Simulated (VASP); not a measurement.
# MgBr2 in VASP: single point with PBEsol+D3(BJ)

Aim: the single point of MgBr2 with PBEsol+D3(BJ).

All numbers are computed with VASP 6.6.1; they aren't measurements. Logs are shortened: lines on timing, memory, paths and dates and some standing lists are left out, and cuts for length are marked.

## 1. The cell of the first run

The cell holds a slab with vacuum, 3 atoms: a = 3.772 Å, b = 3.772 Å, c = 18.130 Å, α = 90.00°, β = 90.00°, γ = 120.00°.

## 2. Single point, PBEsol+D3(BJ)

Contents of INCAR:

```
PREC = Accurate
ENCUT = 520
EDIFF = 1E-6
ISMEAR = -1
SIGMA = 0.02
LREAL = False
LASPH = True
NELM = 80
ALGO = Normal
ISIF = 2
LWAVE = False
LCHARG = False
GGA = PS
IVDW = 12
NBANDS = 15
```

Contents of KPOINTS:

```
regular mesh
0
Gamma
  6 6 1
```

Contents of POSCAR:

```
MgBr2
1.0
    3.7718999997      0.0000000000      0.0000000000
   -1.8859499999      3.2665612203      0.0000000000
    0.0000000000      0.0000000000     18.1300000000
Br Mg
2 1
Direct
    0.3333333333      0.6666666667      0.5834122467
    0.6666666667      0.3333333333      0.4165877533
    0.0000000000      0.0000000000      0.5000000000
```

Potentials or basis: VASP PAW PBE potentials, release 64 (Br, Mg).

Started as:

```
cat potpaw_PBE.64/Br/POTCAR potpaw_PBE.64/Mg/POTCAR > POTCAR
mpirun -np 1 vasp_std > vasp.out
```

OUTCAR:

```text
PREC = Accurate
   ENCUT = 520
   EDIFF = 1E-6
   ISMEAR = -1
   LREAL = False
   LASPH = True
   NELM = 80
   ISIF = 2
   GGA = PS
   IVDW = 12
 IVDW          = 12

 ion  position               nearest neighbor table
   1  0.333  0.667  0.583-   3 2.65   3 2.65   3 2.65
   2  0.667  0.333  0.417-   3 2.65   3 2.65   3 2.65
   3  0.000  0.000  0.500-   1 2.65   2 2.65   2 2.65   1 2.65   2 2.65   1 2.65

  LATTYP: Found a hexagonal cell.
 ALAT       =     3.7718999997
 C/A-ratio  =     4.8065961456

  Lattice vectors:

 A1 = (   3.7718999997,   0.0000000000,   0.0000000000)
 A2 = (  -1.8859499999,   3.2665612203,   0.0000000000)
 A3 = (   0.0000000000,   0.0000000000,  18.1300000000)

Analysis of symmetry for initial positions (statically):
=====================================================================
 Subroutine PRICEL returns:
 Original cell was already a primitive cell.

 Routine SETGRP: Setting up the symmetry group for a
 hexagonal supercell.

 Subroutine GETGRP returns: Found 12 space group operations
 (whereof 12 operations were pure point group operations)
 out of a pool of 24 trial point group operations.

The static configuration has the point symmetry D_3d.

Analysis of symmetry for dynamics (positions and initial velocities):
=====================================================================
 Subroutine PRICEL returns:
 Original cell was already a primitive cell.

 Routine SETGRP: Setting up the symmetry group for a
 hexagonal supercell.

 Subroutine GETGRP returns: Found 12 space group operations
 (whereof 12 operations were pure point group operations)
 out of a pool of 24 trial point group operations.

The dynamic configuration has the point symmetry D_3d.

 Subroutine INISYM returns: Found 12 space group operations
 (whereof 12 operations are pure point group operations),
 and found     1 'primitive' translations

----------------------------------------------------------------------------------------

                                     Primitive cell

  volume of cell :     223.3823

  direct lattice vectors                    reciprocal lattice vectors
     3.771900000  0.000000000  0.000000000     0.265118375  0.153066165  0.000000000
    -1.885950000  3.266561220  0.000000000     0.000000000  0.306132331  0.000000000
     0.000000000  0.000000000 18.130000000     0.000000000  0.000000000  0.055157198

  length of vectors
     3.771900000  3.771900000 18.130000000     0.306132331  0.306132331  0.055157198

[... 74 lines left out ...]
   PSTRESS=    0.0 pullay stress
   NELECT =      16.0000    total number of electrons
   NUPDOWN=      -1.0000    fix difference up-down
   EMIN   =  10.00;   EMAX   =-10.00  energy-range for DOS
   EFERMI =   0.00;   METHOD = LEGACY
   ISMEAR =    -1;   SIGMA  =   0.02  broadening in eV -4-tet -1-fermi 0-gaus
   EFERMI_NEDOS =   21; number of points for ismear=-14 and -15
   IALGO  =     38    algorithm
   IMIX   =      4    mixing-type and parameters
     AMIX     =   0.40;   BMIX     =  1.00
     AMIX_MAG =   1.60;   BMIX_MAG =  1.00
  volume/ion in A,a.u.               =      74.46       502.49
  Fermi-wavevector in a.u.,A,eV,Ry     =   0.679879  1.284786  6.289103  0.462236
  Thomas-Fermi vector in A             =   1.758206
   LORBIT       =      0    0 simple, 1 ext, 2 COOP (PROOUT), +10 PAW based schemes
   GGA     = PS    functional components
   LHFCALC =     F    Hartree Fock is set to
   AEXX    =    0.0000 exact exchange contribution
   IVDW    =    12    specifies the selected vdW correction
   LEPSILON=     F    determine dielectric tensor
   LRPA    =     F    only Hartree local field effects (RPA)
 non-spin polarized calculation
  energy-cutoff  :      520.00
  volume of cell :      223.38
 maximum number of plane-waves:      6039
 NGX is ok and might be reduce to    28
   NGX = 13   NGY = 13   NGZ = 67

 number of electron      15.9999999 magnetization

 Free energy of the ion-electron system (eV)
  ---------------------------------------------------
  ext. energy  EPLUGINS =         0.00000000
  ---------------------------------------------------
  free energy    TOTEN  =        -9.93488525 eV

  energy without entropy =       -9.93488525  energy(sigma->0) =       -9.93488525

 E-fermi :  -4.1664     XC(G=0):  -3.4364

 val. band max:       -4.6570928828   @ k =   0.0000   0.0000   0.0000
 cond. band min:       0.2155585251   @ k =   0.0000   0.0000   0.0000
 fundamental gap:      4.8726514079
 Fermi energy:        -4.1663744096

 k-point     1 :       0.0000    0.0000    0.0000
  band No.  band energies     occupation
      1     -18.4424      2.00000
      2     -17.9050      2.00000
      3      -7.7393      2.00000
      4      -5.3022      2.00000
      5      -4.9872      2.00000
      6      -4.9872      2.00000
      7      -4.6571      2.00000
      8      -4.6571      2.00000
      9       0.2156      0.00000
     10       1.3155      0.00000
     11       2.4300      0.00000
     12       2.4616      0.00000
     13       3.4376      0.00000
     14       4.3502      0.00000
[... 95 lines left out ...]
      2     -17.6471      2.00000
      3      -7.7098      2.00000
      4      -7.1946      2.00000
      5      -7.1946      2.00000
      6      -6.5748      2.00000
      7      -5.4242      2.00000
      8      -5.4242      2.00000
      9       1.7459      0.00000
     10       3.3305      0.00000
     11       3.3305      0.00000
     12       4.9718      0.00000
     13       5.3934      0.00000
     14       5.3934      0.00000
     15       5.5183      0.00000

------------------------ aborting loop because EDIFF is reached ----------------------------------------

 Edisp (eV)   -0.46033

 E8    (eV) :    -0.3016

  FORCE on cell =-STRESS in cart. coord.  units (eV):
  Direction    XX          YY          ZZ          XY          YZ          ZX
  --------------------------------------------------------------------------------------
  -------------------------------------------------------------------------------------
  Total       0.00001     0.00001     0.00983     0.00000     0.00000     0.00000
  in kB       0.00004     0.00004     0.07049     0.00000     0.00000     0.00000
  external pressure =        0.02 kB  Pullay stress =        0.00 kB

 VOLUME and BASIS-vectors are now :
 -----------------------------------------------------------------------------
  energy-cutoff  :      520.00
  volume of cell :      223.38
      direct lattice vectors                 reciprocal lattice vectors
     3.771900000  0.000000000  0.000000000     0.265118375  0.153066165  0.000000000
    -1.885950000  3.266561220  0.000000000     0.000000000  0.306132331  0.000000000
     0.000000000  0.000000000 18.130000000     0.000000000  0.000000000  0.055157198

 POSITION                                       TOTAL-FORCE (eV/Angst)
 -----------------------------------------------------------------------------------
     -0.00000      2.17771     10.57726         0.000000     -0.000000      0.006618
      1.88595      1.08885      7.55274        -0.000000      0.000000     -0.006618
      0.00000      0.00000      9.06500        -0.000000      0.000000      0.000000
 -----------------------------------------------------------------------------------
    total drift:                                0.000000     -0.000000      0.000000

  FREE ENERGIE OF THE ION-ELECTRON SYSTEM (eV)
  ---------------------------------------------------
  free  energy   TOTEN  =       -10.3952184149 eV

  energy  without entropy=      -10.3952184149  energy(sigma->0) =      -10.39521841
```

OSZICAR:

```text
N       E                     dE             d eps       ncg     rms          rms(c)
DAV:   1     0.123191110906E+03    0.12319E+03   -0.49730E+03   210   0.749E+02
DAV:   2     0.842321778152E+01   -0.11477E+03   -0.10354E+03   335   0.145E+02
DAV:   3    -0.968229611107E+01   -0.18106E+02   -0.17937E+02   280   0.657E+01
DAV:   4    -0.101382845525E+02   -0.45599E+00   -0.45554E+00   294   0.122E+01
DAV:   5    -0.101436363577E+02   -0.53518E-02   -0.53516E-02   280   0.139E+00    0.413E+00
DAV:   6    -0.996756013111E+01    0.17608E+00   -0.21165E-01   266   0.224E+00    0.249E+00
DAV:   7    -0.993748571012E+01    0.30074E-01   -0.15552E-01   287   0.191E+00    0.646E-01
DAV:   8    -0.993476810449E+01    0.27176E-02   -0.11558E-02   273   0.578E-01    0.448E-02
DAV:   9    -0.993476112236E+01    0.69821E-05   -0.42501E-04   287   0.131E-01    0.455E-02
DAV:  10    -0.993476497235E+01   -0.38500E-05   -0.31757E-05   280   0.311E-02    0.276E-02
DAV:  11    -0.993478726516E+01   -0.22293E-04   -0.91341E-06   252   0.178E-02    0.983E-03
DAV:  12    -0.993480713109E+01   -0.19866E-04   -0.54440E-06   245   0.127E-02    0.702E-03
DAV:  13    -0.993484961803E+01   -0.42487E-04   -0.12748E-05   217   0.136E-02    0.454E-03
DAV:  14    -0.993485966043E+01   -0.10042E-04   -0.22771E-06   259   0.720E-03    0.182E-03
DAV:  15    -0.993487197930E+01   -0.12319E-04   -0.64949E-07   226   0.380E-03    0.147E-03
DAV:  16    -0.993487484182E+01   -0.28625E-05   -0.94756E-08   238   0.128E-03    0.116E-03
DAV:  17    -0.993488429703E+01   -0.94552E-05   -0.18888E-07   197   0.151E-03    0.292E-04
DAV:  18    -0.993488524715E+01   -0.95012E-06   -0.23071E-08   210   0.556E-04
   1 F= -.10395218E+02 E0= -.10395218E+02  d E =-.127405E-11
```

stdout:

```text
POSCAR found type information on POSCAR BrMg
 POSCAR found :  2 types and       3 ions
 scaLAPACK will be used
 -----------------------------------------------------------------------------
|                                                                             |
|                                                                             |
|     You enforced a specific xc type in the INCAR file but a different       |
|     I HOPE YOU KNOW WHAT YOU ARE DOING!                                     |
|                                                                             |
 -----------------------------------------------------------------------------

 LDA part: xc-table for (Slater+PW92), standard interpolation
 POSCAR, INCAR and KPOINTS ok, starting setup
 FFT: planning ... GRIDC
 FFT: planning ... GRID_SOFT
 FFT: planning ... GRID
 WAVECAR not read
 entering main loop
```

Run time: 21 s. Hardware: 1 thread of Intel Xeon 6975P-C (Granite Rapids), shared host; peak memory 0.31 GiB.

What came out:

* Free energy: -10.3952 eV
* Largest force: 0.007 eV/Å
* Band gap on the k mesh: 4.87 eV
* Dispersion energy per atom: -0.153 eV

Forces in eV/Å, atoms in the order of the input:
```
Br   0.000  0.000  0.007
Br   0.000  0.000 -0.007
Mg   0.000  0.000  0.000
```

Levels at points of the mesh, in eV from the valence-band top:
```csv
k point,band 6,band 7,band 8,band 9,band 10,band 11
"(0.00, 0.00, 0.00)",-0.33,0.00,0.00,4.87,5.97,7.09
"(0.50, 0.00, 0.00)",-1.15,-0.72,-0.48,5.44,6.67,7.10
```

Caveat: the PAW data sets were made with another functional, which shifts forces and pressure a little.
